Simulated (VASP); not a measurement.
# AlSi11N16 (a cell with a defect) in VASP: notebook, part 2 of 2

VASP 6.6.1. The steps go on from the part before.

## (3) Single point, PBE

INCAR reads:

```
SYSTEM = AlSi11N16
  PREC = Accurate
  ENCUT = 520
  EDIFF = 1E-6
  ISMEAR = 0
  SIGMA = 0.01
  LREAL = .False.
  LASPH = .True.
  NELM = 120
  ALGO = Normal
  ISIF = 2
  LWAVE = .False.
  LCHARG = .True.
  GGA = PE
  LELF = .True.
  LVHAR = .True.
  NBANDS = 84
  NELECT = 126.0
  GGA_COMPAT = .False.
```

KPOINTS reads:

```
Automatic mesh
0
Gamma
  1 1 1
  0.25 0.25 0.25
```

POSCAR reads:

```
AlSi11N16
1.0
    7.6633883346      0.0000000000      0.0000000000
   -3.8316941673      6.6366889768      0.0000000000
    0.0000000000      0.0000000000      5.8522779955
Si N Al
11 16 1
Direct
    0.2310993400      0.8249884700      0.3750000000
    0.4061108600      0.2310993400      0.1250000000
    0.8249884700      0.5938891400      0.1250000000
    0.1750115300      0.4061108600      0.3750000000
    0.5938891400      0.7689006600      0.3750000000
    0.7689006600      0.1750115300      0.1250000000
    0.2310993400      0.8249884700      0.8750000000
    0.8249884700      0.5938891400      0.6250000000
    0.1750115300      0.4061108600      0.8750000000
    0.5938891400      0.7689006600      0.8750000000
    0.7689006600      0.1750115300      0.6250000000
    0.3333333300      0.6666666700      0.3750000000
    0.6666666700      0.3333333300      0.1250000000
    0.9691753800      0.6699950300      0.3750000000
    0.2991803500      0.9691753800      0.1250000000
    0.6699950300      0.7008196500      0.1250000000
    0.3300049700      0.2991803500      0.3750000000
    0.0308246200      0.3300049700      0.1250000000
    0.7008196500      0.0308246200      0.3750000000
    0.3333333300      0.6666666700      0.8750000000
    0.6666666700      0.3333333300      0.6250000000
    0.9691753800      0.6699950300      0.8750000000
    0.2991803500      0.9691753800      0.6250000000
    0.6699950300      0.7008196500      0.6250000000
    0.3300049700      0.2991803500      0.8750000000
    0.0308246200      0.3300049700      0.6250000000
    0.7008196500      0.0308246200      0.8750000000
    0.4061108600      0.2310993400      0.6250000000
```

Potentials or basis: VASP PAW PBE potentials, release 64 (Si, N, Al).

Launch:

```sh
> cat potpaw_PBE.64/Si/POTCAR potpaw_PBE.64/N/POTCAR potpaw_PBE.64/Al/POTCAR > POTCAR
> mpirun -np 1 vasp_std > vasp.out
```

OUTCAR:

```text
SYSTEM = AlSi11N16
   PREC = Accurate
   ENCUT = 520
   EDIFF = 1E-6
   ISMEAR = 0
   LREAL = .False.
   LASPH = .True.
   NELM = 120
   ISIF = 2
   GGA = PE
   NELECT = 126.0

 ion  position               nearest neighbor table
   1  0.231  0.825  0.375-  12 1.74  14 1.75  15 1.75  23 1.75   7 2.93   7 2.93   4 3.02   5 3.02
                             8 3.07   3 3.07  28 3.07   2 3.07
   2  0.406  0.231  0.125-  13 1.74  15 1.75  17 1.75  25 1.75  28 2.93  28 2.93   3 3.02   6 3.02
                             4 3.07   9 3.07   7 3.07   1 3.07
   3  0.825  0.594  0.125-  13 1.74  16 1.75  14 1.75  22 1.75   8 2.93   8 2.93   6 3.02   2 3.02
                            10 3.07   5 3.07   7 3.07   1 3.07
   4  0.175  0.406  0.375-  12 1.74  17 1.75  18 1.75  26 1.75   9 2.93   9 2.93   1 3.02   5 3.02
                            28 3.07   2 3.07   6 3.07  11 3.07
   5  0.594  0.769  0.375-  12 1.74  19 1.75  16 1.75  24 1.75  10 2.93  10 2.93   4 3.02   1 3.02
                             3 3.07   8 3.07  11 3.07   6 3.07
   6  0.769  0.175  0.125-  13 1.74  18 1.75  19 1.75  27 1.75  11 2.93  11 2.93   3 3.02   2 3.02
                             4 3.07   9 3.07   5 3.07  10 3.07
   7  0.231  0.825  0.875-  20 1.74  22 1.75  15 1.75  23 1.75   1 2.93   1 2.93   9 3.02  10 3.02
                             8 3.07   3 3.07  28 3.07   2 3.07
[... 483 lines left out ...]
     75      12.8257      0.00000
 [bands above 75 left out]

------------------------ aborting loop because EDIFF is reached ----------------------------------------

  FORCE on cell =-STRESS in cart. coord.  units (eV):
  Direction    XX          YY          ZZ          XY          YZ          ZX
  --------------------------------------------------------------------------------------
  -------------------------------------------------------------------------------------
  Total       -1.9167300     -2.5340008     -4.2233077      1.2898295      0.0000000      0.0000000
  in kB      -10.3174954    -13.6401793    -22.7334872      6.9429757      0.0000000      0.0000000
  external PRESSURE =     -15.5637207 kB  Pullay stress =       0.0000000 kB

 VOLUME and BASIS-vectors are now :
 -----------------------------------------------------------------------------
  energy-cutoff  :      520.00
  volume of cell :      297.64
      direct lattice vectors                 reciprocal lattice vectors
     7.663388335  0.000000000  0.000000000     0.130490581  0.075338772  0.000000000
    -3.831694167  6.636688977  0.000000000     0.000000000  0.150677545  0.000000000
     0.000000000  0.000000000  5.852277995     0.000000000  0.000000000  0.170873633

 POSITION                                       TOTAL-FORCE (eV/Angst)
 -----------------------------------------------------------------------------------
     -1.39010      5.47519      2.19460        -0.228770      0.472662      0.526681
      2.22668      1.53373      0.73153        -1.321802      0.165288      0.000000
      4.04661      3.94146      0.73153         0.063713      0.455307      0.000000
     -0.21491      2.69523      2.19460         0.668237     -0.524820     -0.094301
      1.60501      5.10295      2.19460         0.161113     -0.043649      0.012611
      5.22179      1.16150      0.73153         0.412089     -0.199373      0.000000
[... 20 lines left out ...]
      5.25254      0.20457      5.12074        -0.115048     -0.003204      0.052459
      2.22668      1.53373      3.65767        -0.606699      0.191647      0.000000
 -----------------------------------------------------------------------------------
    total drift:                                0.000230      0.000130     -0.000000

  FREE ENERGIE OF THE ION-ELECTRON SYSTEM (eV)
  ---------------------------------------------------
  free  energy   TOTEN  =      -231.3359814416 eV

  energy  without entropy=     -231.3359814416  energy(sigma->0) =     -231.33598144
```

It took 3.8 min on 1 thread of AMD EPYC 7R43 (Zen 3), shared host; peak memory 0.4 GiB.

Results:

| Property | Result |
| --- | --- |
| Free energy | -231.3360 eV |
| Largest force | 3.332 eV/Å |

Forces in eV/Å, atoms in the order of the input:
```
Si  -0.229  0.473  0.527
Si  -1.322  0.165  0.000
Si   0.064  0.455  0.000
Si   0.668 -0.525 -0.094
Si   0.161 -0.044  0.013
Si   0.412 -0.199  0.000
Si  -0.229  0.473 -0.527
Si   0.145 -0.175  0.000
Si   0.668 -0.525  0.094
Si   0.161 -0.044 -0.013
Si  -0.093  0.218  0.000
N    0.002  0.090 -0.113
N    0.085  0.042  0.000
N   -0.077 -0.179 -0.167
N    0.218 -0.193  0.000
N   -0.047 -0.080  0.000
N   -1.252  0.879 -2.580
N   -0.484  0.073  0.000
N   -0.115 -0.003 -0.052
N    0.002  0.090  0.113
N    2.954  1.289  0.000
N   -0.077 -0.179  0.167
N    0.421 -3.305  0.000
N   -0.161  0.022  0.000
N   -1.252  0.879  2.580
N    0.098  0.112  0.000
N   -0.115 -0.003  0.052
Al  -0.607  0.192  0.000
```

Caveat: the cell carries a net charge on a neutralising background, which shifts energy and pressure; the cell is charged against a uniform background, so pressure and absolute levels hang on convention.

## (4) Single point, PBE, collinear spin

INCAR reads:

```
SYSTEM = AlSi11N16
PREC = Accurate
ENCUT = 520
EDIFF = 1E-6
ISMEAR = 0
SIGMA = 0.01
LREAL = .False.
LASPH = .True.
NELM = 200
ALGO = Normal
ISIF = 2
LWAVE = .False.
LCHARG = .True.
ISPIN = 2
MAGMOM = 0 0 0 0 0 0 0 0 0 0 0 0.05 0.09 0.01 0.01 0.03 0.09 0.03 0.02 0.04 0.14 0.02 0.06 0.03 0.1 0.03 0.01 0
LORBIT = 11
NUPDOWN = 1.0
GGA = PE
LELF = .True.
LVHAR = .True.
NBANDS = 88
GGA_COMPAT = .False.
```

KPOINTS is that of step 3.

POSCAR, as its differences from that of step 3:

```diff
@@ -2,5 +2,5 @@
 1.0
-    7.6633883346      0.0000000000      0.0000000000
-   -3.8316941673      6.6366889768      0.0000000000
-    0.0000000000      0.0000000000      5.8522779955
+    7.6633883300      0.0000000000      0.0000000000
+   -3.8316941700      6.6366889800      0.0000000000
+    0.0000000000      0.0000000000      5.8522780000
 Si N Al
```

Launch:

```sh
> cat potpaw_PBE.64/Si/POTCAR potpaw_PBE.64/N/POTCAR potpaw_PBE.64/Al/POTCAR > POTCAR
> mpirun -np 1 vasp_std > vasp.out
```

Run time: 13 min. Hardware: 1 thread of AMD EPYC 7R43 (Zen 3), shared host; peak memory 0.63 GiB.

The run converged. Its results:

```yaml
Free_energy: -225.4736 eV
Pressure: 3.7 GPa
Largest_force: 3.348 eV/Å
Net_moment: 1.00 μB per cell
Site_moments: Si -0.00; N +0.04, +0.09, +0.02, +0.07, +0.14 (each value once); Al -0.00 μB
Valence_electrons_inside_the_program's_atomic_spheres: Si 1.64, 1.63 (each value once); N 3.94, 3.93, 3.92 (each value once); Al 0.98
```

Forces in eV/Å, atoms in the order of the input:
```
Si  -0.079  0.530  0.676
Si  -1.502  0.284  0.000
Si   0.074  0.327  0.000
Si   0.892 -0.471 -0.102
Si  -0.044 -0.172  0.028
Si   0.367 -0.045  0.000
Si  -0.079  0.530 -0.676
Si   0.134 -0.285  0.000
Si   0.892 -0.471  0.102
Si  -0.044 -0.172 -0.028
Si  -0.156  0.372  0.000
N    0.016  0.087 -0.112
N    0.178  0.016  0.000
N   -0.132 -0.144 -0.209
N    0.191 -0.231  0.000
N    0.062  0.024  0.000
N   -1.313  0.866 -2.621
N   -0.590 -0.019  0.000
N   -0.027 -0.039 -0.074
N    0.016  0.087  0.112
N    3.021  1.308  0.000
N   -0.132 -0.144  0.209
N    0.376 -3.327  0.000
N   -0.049  0.121  0.000
N   -1.313  0.866  2.621
N   -0.022  0.020  0.000
N   -0.027 -0.039  0.074
Al  -0.713  0.123  0.000
```

Stress tensor (GPa, compression positive):
```
4.40 0.71 0.00
0.71 4.22 0.00
0.00 0.00 2.54
```

Caveat: the k points lie up to 0.54 Å⁻¹ apart; the total moment is fixed, so each spin has its own Fermi level and the state may be an excited one.
